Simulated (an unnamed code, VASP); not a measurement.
# BiTeI: VASP beside the unnamed code, part 2 of 3

Aim: how closely do two programs agree when they are given the same cell, functional and k mesh? The cell is taken from a series of VASP runs on this material, whose earlier steps may have relaxed, scaled or displaced it; both programs get it as it stands.

VASP 6.6.1 and the unnamed code.

So far: Set-up; the unnamed code: zone-centre phonons, PBE.

In doubt: the program warns that the response may not be converged on this k-mesh, which bears on dielectric and field responses.

**3. VASP: zone-centre phonons, PBE**

Level of this step: PBE; plane waves and PAW (Bi_d, I, Te) (VASP).

The same cell, functional and mesh now go to VASP, with its own data sets and cutoff.

Lines of VASP's logs that name or quote its potential files are left out.

Contents of INCAR:

```
SYSTEM = BiTeI
PREC = Accurate
ENCUT = 450
EDIFF = 1E-08
NELM = 100
ISMEAR = 0
SIGMA = 0.03
LREAL = .FALSE.
ALGO = Normal
GGA = PE
NBANDS = 20
LORBIT = 11
LWAVE = .FALSE.
LCHARG = .FALSE.
KPAR = 2
IBRION = 8
LEPSILON = .TRUE.
ISIF = 2
```

Contents of POSCAR:

```
BiTeI
1.0
    4.4267496560      0.0000000000      0.0000000000
   -2.2133748280      3.8336776583      0.0000000000
    0.0000000000      0.0000000000      7.5797523822
Bi I Te
1 1 1
Direct
    0.0000000000      0.0000000000      0.9230068273
    0.3333333333      0.6666666667      0.1978330590
    0.6666666667      0.3333333333      0.6984601037
```

Contents of KPOINTS:

```
Automatic mesh
0
Gamma
8 8 4
0 0 0
```

Potentials, in the order of the species: Bi_d, I and Te (PBE family, release 64).

Run with:

```bash
$ mpirun -np 2 vasp_std
```

Log:

```text
[banner, memory and clock lines left out]
running    2 mpi-ranks, on    1 nodes
 distrk:  each k-point on    1 cores,    2 groups
 distr:  one band on    1 cores,    1 groups

 POSCAR found type information on POSCAR BiI Te
 POSCAR found :  3 types and       3 ions
 LDA part: xc-table for (Slater+PW92), standard interpolation
 POSCAR, INCAR and KPOINTS ok, starting setup
 FFT: planning ... GRIDC
 FFT: planning ... GRID_SOFT
 FFT: planning ... GRID
 WAVECAR not read
 entering main loop
       N       E                     dE             d eps       ncg     rms          rms(c)
DAV:   1     0.201095562400E+03    0.20110E+03   -0.10756E+04  1400   0.118E+03
DAV:   2     0.752645359774E+01   -0.19357E+03   -0.18750E+03  1636   0.284E+02
DAV:   3    -0.939825312128E+01   -0.16925E+02   -0.16801E+02  1744   0.960E+01
DAV:   4    -0.990098443719E+01   -0.50273E+00   -0.50243E+00  1880   0.189E+01
DAV:   5    -0.991020762143E+01   -0.92232E-02   -0.92228E-02  1856   0.223E+00    0.442E+00
DAV:   6    -0.967141645067E+01    0.23879E+00   -0.87246E-01  1864   0.502E+00    0.325E+00
DAV:   7    -0.967137792943E+01    0.38521E-04   -0.14952E-01  1628   0.178E+00    0.137E+00
DAV:   8    -0.967402031742E+01   -0.26424E-02   -0.13785E-02  1628   0.797E-01    0.466E-01
DAV:   9    -0.967447628827E+01   -0.45597E-03   -0.14262E-03  1632   0.276E-01    0.133E-01
DAV:  10    -0.967456413269E+01   -0.87844E-04   -0.22059E-04  1628   0.776E-02    0.324E-02
DAV:  11    -0.967459426755E+01   -0.30135E-04   -0.37257E-05  1808   0.379E-02    0.182E-02
DAV:  12    -0.967459755225E+01   -0.32847E-05   -0.59545E-06  1828   0.135E-02    0.588E-03
DAV:  13    -0.967459782444E+01   -0.27218E-06   -0.18526E-06  1620   0.850E-03    0.186E-03
DAV:  14    -0.967459793014E+01   -0.10571E-06   -0.17712E-07  1668   0.230E-03    0.119E-03
DAV:  15    -0.967459796847E+01   -0.38325E-07   -0.83274E-08  1636   0.147E-03    0.368E-04
DAV:  16    -0.967459798058E+01   -0.12111E-07   -0.10477E-08  1196   0.586E-04    0.293E-04
DAV:  17    -0.967459799489E+01   -0.14310E-07   -0.22266E-09  1028   0.298E-04    0.921E-05
DAV:  18    -0.967459799745E+01   -0.25630E-08   -0.40191E-10   892   0.159E-04
   1 F= -.96745980E+01 E0= -.96745980E+01  d E =-.145818E-23
 Linear response reoptimize wavefunctions to high precision
DAV:   1    -0.967459799852E+01   -0.10641E-08   -0.11747E-10   996   0.895E-05
DAV:   2    -0.967459799849E+01    0.28194E-10   -0.42029E-11   836   0.504E-05
 Linear response G [H, r] |phi>, progress :
  Direction:   1
       N       E                     dE             d eps       ncg     rms
RMM:   1    -0.771702211057E+02   -0.77170E+02    0.10590E+03  1676   0.232E+02
RMM:   2    -0.115972840693E+03   -0.38803E+02   -0.79746E+01  2486   0.465E+01
RMM:   3    -0.116297899249E+03   -0.32506E+00   -0.78413E+00  2748   0.143E+01
RMM:   4    -0.116327374567E+03   -0.29475E-01   -0.54920E-01  2978   0.529E+00
RMM:   5    -0.116335543546E+03   -0.81690E-02   -0.90049E-02  3002   0.170E+00
RMM:   6    -0.116338096395E+03   -0.25528E-02   -0.16707E-02  3086   0.733E-01
RMM:   7    -0.116338466797E+03   -0.37040E-03   -0.33867E-03  3243   0.333E-01
RMM:   8    -0.116338595303E+03   -0.12851E-03   -0.27197E-04  3335   0.163E-01
RMM:   9    -0.116338594272E+03    0.10314E-05   -0.59570E-04  3396   0.661E-02
RMM:  10    -0.116338605312E+03   -0.11040E-04    0.40943E-04  3409   0.322E-02
RMM:  11    -0.116338612748E+03   -0.74358E-05    0.11969E-04  3317   0.171E-02
RMM:  12    -0.116338611909E+03    0.83929E-06   -0.50217E-05  3067   0.999E-03
RMM:  13    -0.116338612509E+03   -0.59980E-06    0.32088E-05  2831   0.697E-03
RMM:  14    -0.116338613509E+03   -0.10006E-05    0.35346E-05  2708   0.597E-03
RMM:  15    -0.116338613668E+03   -0.15839E-06   -0.83403E-05  2656   0.564E-03
RMM:  16    -0.116338613526E+03    0.14133E-06    0.19191E-04  2641   0.552E-03
RMM:  17    -0.116338614051E+03   -0.52503E-06   -0.11512E-04  2636   0.540E-03
RMM:  18    -0.116338613687E+03    0.36433E-06    0.76274E-05  2602   0.534E-03
 Linear response G [H, r] |phi>, progress :
  Direction:   2
       N       E                     dE             d eps       ncg     rms
RMM:   1    -0.776132159547E+02   -0.77613E+02    0.10472E+03  1672   0.231E+02
RMM:   2    -0.115617198957E+03   -0.38004E+02   -0.76792E+01  2468   0.466E+01
RMM:   3    -0.116105416616E+03   -0.48822E+00   -0.74791E+00  2702   0.142E+01
RMM:   4    -0.116123388432E+03   -0.17972E-01   -0.56198E-01  2948   0.535E+00
RMM:   5    -0.116133995141E+03   -0.10607E-01   -0.92676E-02  2996   0.170E+00
RMM:   6    -0.116135229815E+03   -0.12347E-02   -0.13670E-02  3089   0.708E-01
RMM:   7    -0.116135693574E+03   -0.46376E-03   -0.33454E-03  3207   0.320E-01
RMM:   8    -0.116135787790E+03   -0.94216E-04   -0.24392E-04  3294   0.163E-01
RMM:   9    -0.116135821206E+03   -0.33415E-04    0.24485E-04  3375   0.702E-02
RMM:  10    -0.116135814144E+03    0.70617E-05   -0.59366E-04  3387   0.352E-02
[...]
RMM:  10    -0.169731507638E+01   -0.44455E-03   -0.10061E-05  2465   0.199E-02    0.278E-03
RMM:  11    -0.169723687666E+01    0.78200E-04    0.39904E-06  2899   0.765E-03    0.214E-03
RMM:  12    -0.169723915621E+01   -0.22796E-05   -0.48303E-06  2361   0.353E-03    0.793E-04
RMM:  13    -0.169722730958E+01    0.11847E-04    0.15353E-05  2621   0.175E-03    0.346E-04
[...]
RMM:  10    -0.353873773203E+00   -0.17360E-05   -0.47531E-08  2877   0.906E-04    0.866E-05
RMM:  11    -0.353874404110E+00   -0.63091E-06    0.10466E-07  2767   0.464E-04    0.199E-05
RMM:  12    -0.353874314434E+00    0.89676E-07   -0.17487E-09  3056   0.225E-04    0.120E-05
RMM:  13    -0.353874315239E+00   -0.80569E-09   -0.31700E-08  2901   0.120E-04    0.851E-06
 first order change of Fermi-energy  -0.12140E-01
 force on displaced ion       1 direction 3 :   0.000  -0.000  -8.210
 Born effective charge ion    1 direction 3 :   0.000   0.000   1.184
 Linear response progress:
  Degree of freedom:   3/  6
       N       E                     dE             d eps       ncg     rms          rms(c)
RMM:   1    -0.811079040947E-01   -0.81108E-01    0.63156E-02 12001   0.102E+00
RMM:   2    -0.808472527530E-01    0.26065E-03   -0.20534E-03  8650   0.242E-01    0.441E-02
RMM:   3    -0.810023498265E-01   -0.15510E-03   -0.33201E-04 10535   0.109E-01    0.351E-02
RMM:   4    -0.810601854291E-01   -0.57836E-04   -0.50275E-05 10811   0.340E-02    0.239E-02
RMM:   5    -0.811336395355E-01   -0.73454E-04   -0.72039E-06  9894   0.148E-02    0.954E-03
RMM:   6    -0.811837552814E-01   -0.50116E-04   -0.15076E-06  9898   0.757E-03    0.150E-03
RMM:   7    -0.811867696722E-01   -0.30144E-05   -0.76324E-08 10524   0.237E-03    0.510E-04
RMM:   8    -0.811891274838E-01   -0.23578E-05   -0.90376E-07 10383   0.962E-04    0.237E-04
RMM:   9    -0.811895763277E-01   -0.44884E-06   -0.17624E-07 10677   0.396E-04    0.107E-04
RMM:  10    -0.811894224765E-01    0.15385E-06    0.55450E-07 11118   0.149E-04    0.412E-05
RMM:  11    -0.811892490143E-01    0.17346E-06    0.32450E-07 10348   0.688E-05    0.476E-06
RMM:  12    -0.811892441728E-01    0.48415E-08   -0.35989E-08 11236   0.279E-05    0.493E-06
 first order change of Fermi-energy  -0.20272E-04
 force on displaced ion       2 direction 1 :  -1.350  -0.000   0.000
 Born effective charge ion    2 direction 1 :  -2.675   0.000   0.000
 Linear response progress:
  Degree of freedom:   4/  6
       N       E                     dE             d eps       ncg     rms          rms(c)
RMM:   1    -0.990059604090E-01   -0.99006E-01    0.72168E-02  3127   0.103E+00
RMM:   2    -0.988443616015E-01    0.16160E-03   -0.22085E-03  2495   0.237E-01    0.586E-02
RMM:   3    -0.988007207334E-01    0.43641E-04   -0.42268E-04  2744   0.118E-01    0.581E-02
RMM:   4    -0.988224409093E-01   -0.21720E-04   -0.43694E-05  2714   0.354E-02    0.312E-02
RMM:   5    -0.988383236309E-01   -0.15883E-04   -0.14200E-05  2693   0.196E-02    0.812E-03
RMM:   6    -0.988331904822E-01    0.51331E-05   -0.15333E-06  2571   0.666E-03    0.502E-03
RMM:   7    -0.988244785283E-01    0.87120E-05   -0.39091E-07  2511   0.338E-03    0.814E-04
RMM:   8    -0.988256131819E-01   -0.11347E-05    0.28957E-08  2732   0.109E-03    0.468E-04
RMM:   9    -0.988260366104E-01   -0.42343E-06    0.22484E-07  2469   0.564E-04    0.145E-04
RMM:  10    -0.988262433178E-01   -0.20671E-06   -0.47035E-08  2724   0.224E-04    0.648E-05
RMM:  11    -0.988260945019E-01    0.14882E-06    0.10749E-07  2405   0.133E-04    0.187E-05
RMM:  12    -0.988261011599E-01   -0.66580E-08   -0.91380E-08  2956   0.574E-05    0.159E-05
 first order change of Fermi-energy   0.29528E+00
 force on displaced ion       2 direction 3 :   0.000  -0.000  -3.233
 Born effective charge ion    2 direction 3 :   0.000   0.000  -1.044
 Linear response progress:
  Degree of freedom:   5/  6
       N       E                     dE             d eps       ncg     rms          rms(c)
RMM:   1    -0.475552574603E-01   -0.47555E-01    0.39998E-02 12031   0.877E-01
RMM:   2    -0.469075231661E-01    0.64773E-03   -0.17804E-03  8741   0.224E-01    0.488E-02
RMM:   3    -0.469889829810E-01   -0.81460E-04   -0.23705E-04 10725   0.867E-02    0.450E-02
RMM:   4    -0.470305797689E-01   -0.41597E-04   -0.19466E-05 10826   0.292E-02    0.249E-02
RMM:   5    -0.470992499403E-01   -0.68670E-04   -0.10283E-05 10321   0.207E-02    0.296E-03
RMM:   6    -0.471003578695E-01   -0.11079E-05   -0.84859E-07 10404   0.606E-03    0.141E-03
RMM:   7    -0.470997889268E-01    0.56894E-06    0.10260E-07 10708   0.209E-03    0.593E-04
RMM:   8    -0.470989350572E-01    0.85387E-06   -0.11483E-07 10575   0.690E-04    0.909E-05
RMM:   9    -0.470993120607E-01   -0.37700E-06    0.15356E-08 10886   0.294E-04    0.260E-05
RMM:  10    -0.470993363233E-01   -0.24263E-07    0.32873E-07 11088   0.120E-04    0.154E-05
RMM:  11    -0.470993231934E-01    0.13130E-07   -0.17845E-08 10346   0.492E-05    0.457E-06
RMM:  12    -0.470993270266E-01   -0.38332E-08   -0.13127E-09 11389   0.207E-05    0.106E-06
 first order change of Fermi-energy   0.20011E-05
 force on displaced ion       3 direction 1 :  -3.590  -0.000  -0.000
 Born effective charge ion    3 direction 1 :  -2.690  -0.000  -0.000
 Linear response progress:
  Degree of freedom:   6/  6
       N       E                     dE             d eps       ncg     rms          rms(c)
RMM:   1    -0.606647026372E-01   -0.60665E-01    0.41619E-02  3152   0.905E-01
RMM:   2    -0.596712557954E-01    0.99345E-03   -0.16322E-03  2428   0.192E-01    0.523E-02
RMM:   3    -0.595434960335E-01    0.12776E-03   -0.21225E-04  2718   0.861E-02    0.599E-02
RMM:   4    -0.595146568327E-01    0.28839E-04   -0.18046E-05  2797   0.259E-02    0.411E-02
RMM:   5    -0.594757268441E-01    0.38930E-04   -0.24207E-05  2600   0.241E-02    0.839E-03
RMM:   6    -0.594754364800E-01    0.29036E-06   -0.15846E-06  2547   0.857E-03    0.648E-03
RMM:   7    -0.594728841533E-01    0.25523E-05   -0.82422E-07  2525   0.504E-03    0.210E-03
RMM:   8    -0.594730292268E-01   -0.14507E-06    0.10733E-07  2619   0.185E-03    0.664E-04
RMM:   9    -0.594729453225E-01    0.83904E-07   -0.95477E-08  2379   0.938E-04    0.384E-04
RMM:  10    -0.594730222799E-01   -0.76957E-07   -0.24414E-07  2992   0.353E-04    0.138E-04
RMM:  11    -0.594731355062E-01   -0.11323E-06   -0.12289E-07  2625   0.136E-04    0.390E-05
RMM:  12    -0.594731788789E-01   -0.43373E-07    0.15266E-08  2670   0.546E-05    0.180E-05
RMM:  13    -0.594731897737E-01   -0.10895E-07   -0.17311E-08  2804   0.287E-05    0.794E-06
RMM:  14    -0.594731934605E-01   -0.36868E-08    0.12848E-08  2455   0.166E-05    0.241E-06
 first order change of Fermi-energy  -0.28314E+00
 force on displaced ion       3 direction 3 :  -0.000   0.000  -5.760
 Born effective charge ion    3 direction 3 :   0.000   0.000  -0.138
 Born effective charges drift removed
 Linear response finished
```

(Continued in part 3 of 3.)

[Lines on the potential files, build, host, timing and source positions are cut from VASP's logs without a mark.]

[Logs are printed without paths, hosts, clocks, repeated set-up lines and the standing remarks that a program may print on its own settings, such as how far it seeks lower states.]

[Hosts, paths, dates, database ids (printed as entryN), source tags and the programs' standing remarks are cut or masked in the printed files.]
